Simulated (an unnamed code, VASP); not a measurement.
Given: the input of a run of VASP 6.6.1 on Mg3Ti.

The input INCAR:

```
SYSTEM = Mg3Ti
ALGO     = Normal         ! electronic algorithm
EDIFF    = 1E-7           ! SCF threshold, eV
ENCUT    = 520            ! plane-wave cutoff, eV
GGA      = PE             ! functional
ISIF     = 2              ! what is computed and relaxed
ISMEAR   = -1             ! smearing method
LASPH    = .True.         ! aspherical terms in the spheres
LCHARG   = .False.        ! write CHGCAR
LREAL    = .False.        ! projectors in reciprocal space
LWAVE    = .False.        ! write WAVECAR
NBANDS   = 17             ! bands
NELM     = 80             ! most SCF steps
PREC     = Accurate       ! precision mode
SIGMA    = 0.05           ! smearing width, eV
```

File KPOINTS:

```
k-points
0
Gamma
  9 5 5
  0 0 0
```

Contents of POSCAR:

```
Mg3Ti
1.0
    3.1275644499      0.0000000000      0.0000000000
    0.0000000000      5.1486103982      0.0000000000
    0.0000000000      0.0000000000      5.5820100833
Ti Mg
1 3
Direct
    0.5000000000      0.0000000000      0.1672950000
    0.5000000000      0.5000000000      0.8459570000
    0.0000000000      0.5000000000      0.3230030000
    0.0000000000      0.0000000000      0.6637450000
```

Potentials or basis: VASP PAW PBE potentials, release 64 (Ti_sv, Mg).

Run with:

```console
$ cat potpaw_PBE.64/Ti_sv/POTCAR potpaw_PBE.64/Mg/POTCAR > POTCAR
$ mpirun -np 1 vasp_std > vasp.out
```

Translate it to the unnamed code. Potentials there: unnamed-code PAW.

As run (the cutoff follows the program's own potentials):

input.yaml

```yaml
crystal:
  lattice:
    - [3.1275644499, 0.0, 0.0]
    - [0.0, 5.1486103982, 0.0]
    - [0.0, 0.0, 5.5820100833]
  atoms:
    - { symbol: Ti, position: [0.5, 0.0, 0.167295] }
    - { symbol: Mg, position: [0.5, 0.5, 0.845957] }
    - { symbol: Mg, position: [0.0, 0.5, 0.323003] }
    - { symbol: Mg, position: [0.0, 0.0, 0.663745] }
hamiltonian:
  xc: pbe
  pseudopotentials: { kind: paw }
kpoints:
  mp_grid: { grid: [9, 5, 5] }
scf:
  occupations: { method: fermi_dirac, width: 0.05 }
output:
  forces: true
  stress: true
  eigenvalues: true
```

Potentials or basis: unnamed-code PAW.

The run is started by

```sh
$ dft run input.yaml --threads 2 --pin off --max-ram 5120MiB --backend cpu --events-out ev --progress --plain --runs-dir out
```

Both were run:

|  | VASP | unnamed code | unnamed code less VASP |
| --- | --- | --- | --- |
| gap on the k mesh at the Fermi level (eV) | none | none | - |
| pressure (GPa) | -3.1 | -3.0 | +0.09 |
| largest component of the traceless stress (GPa) | 0.86 | 0.85 | -0.006 |
| rms of the force components (eV/Å) | 0.029 | 0.030 | +0.0008 |

Atom by atom the forces differ by 0.001 eV/Å (rms over components). A gap of «none» marks a metal or a gap that the smearing closes. The two sets of potentials don't hold the same shells in valence.

Time and hardware:

|  | VASP | unnamed code |
| --- | --- | --- |
| wall time | not given | 10 s |
| run on | 1 core | 2 threads |
| processor | Intel Xeon Platinum 8488C (Sapphire Rapids) | Intel Xeon at 2.5 GHz (Skylake/Cascade Lake) |
| launch command | `mpirun -np 1 vasp_std > vasp.out` | `dft run input.yaml --threads 2 --pin off --max-ram 5120MiB --backend cpu --events-out ev --progress --plain --runs-dir out` |

Each run was timed once on a shared host, so it is rough. A run may also have computed things that aren't shown. The unnamed code was a development build.
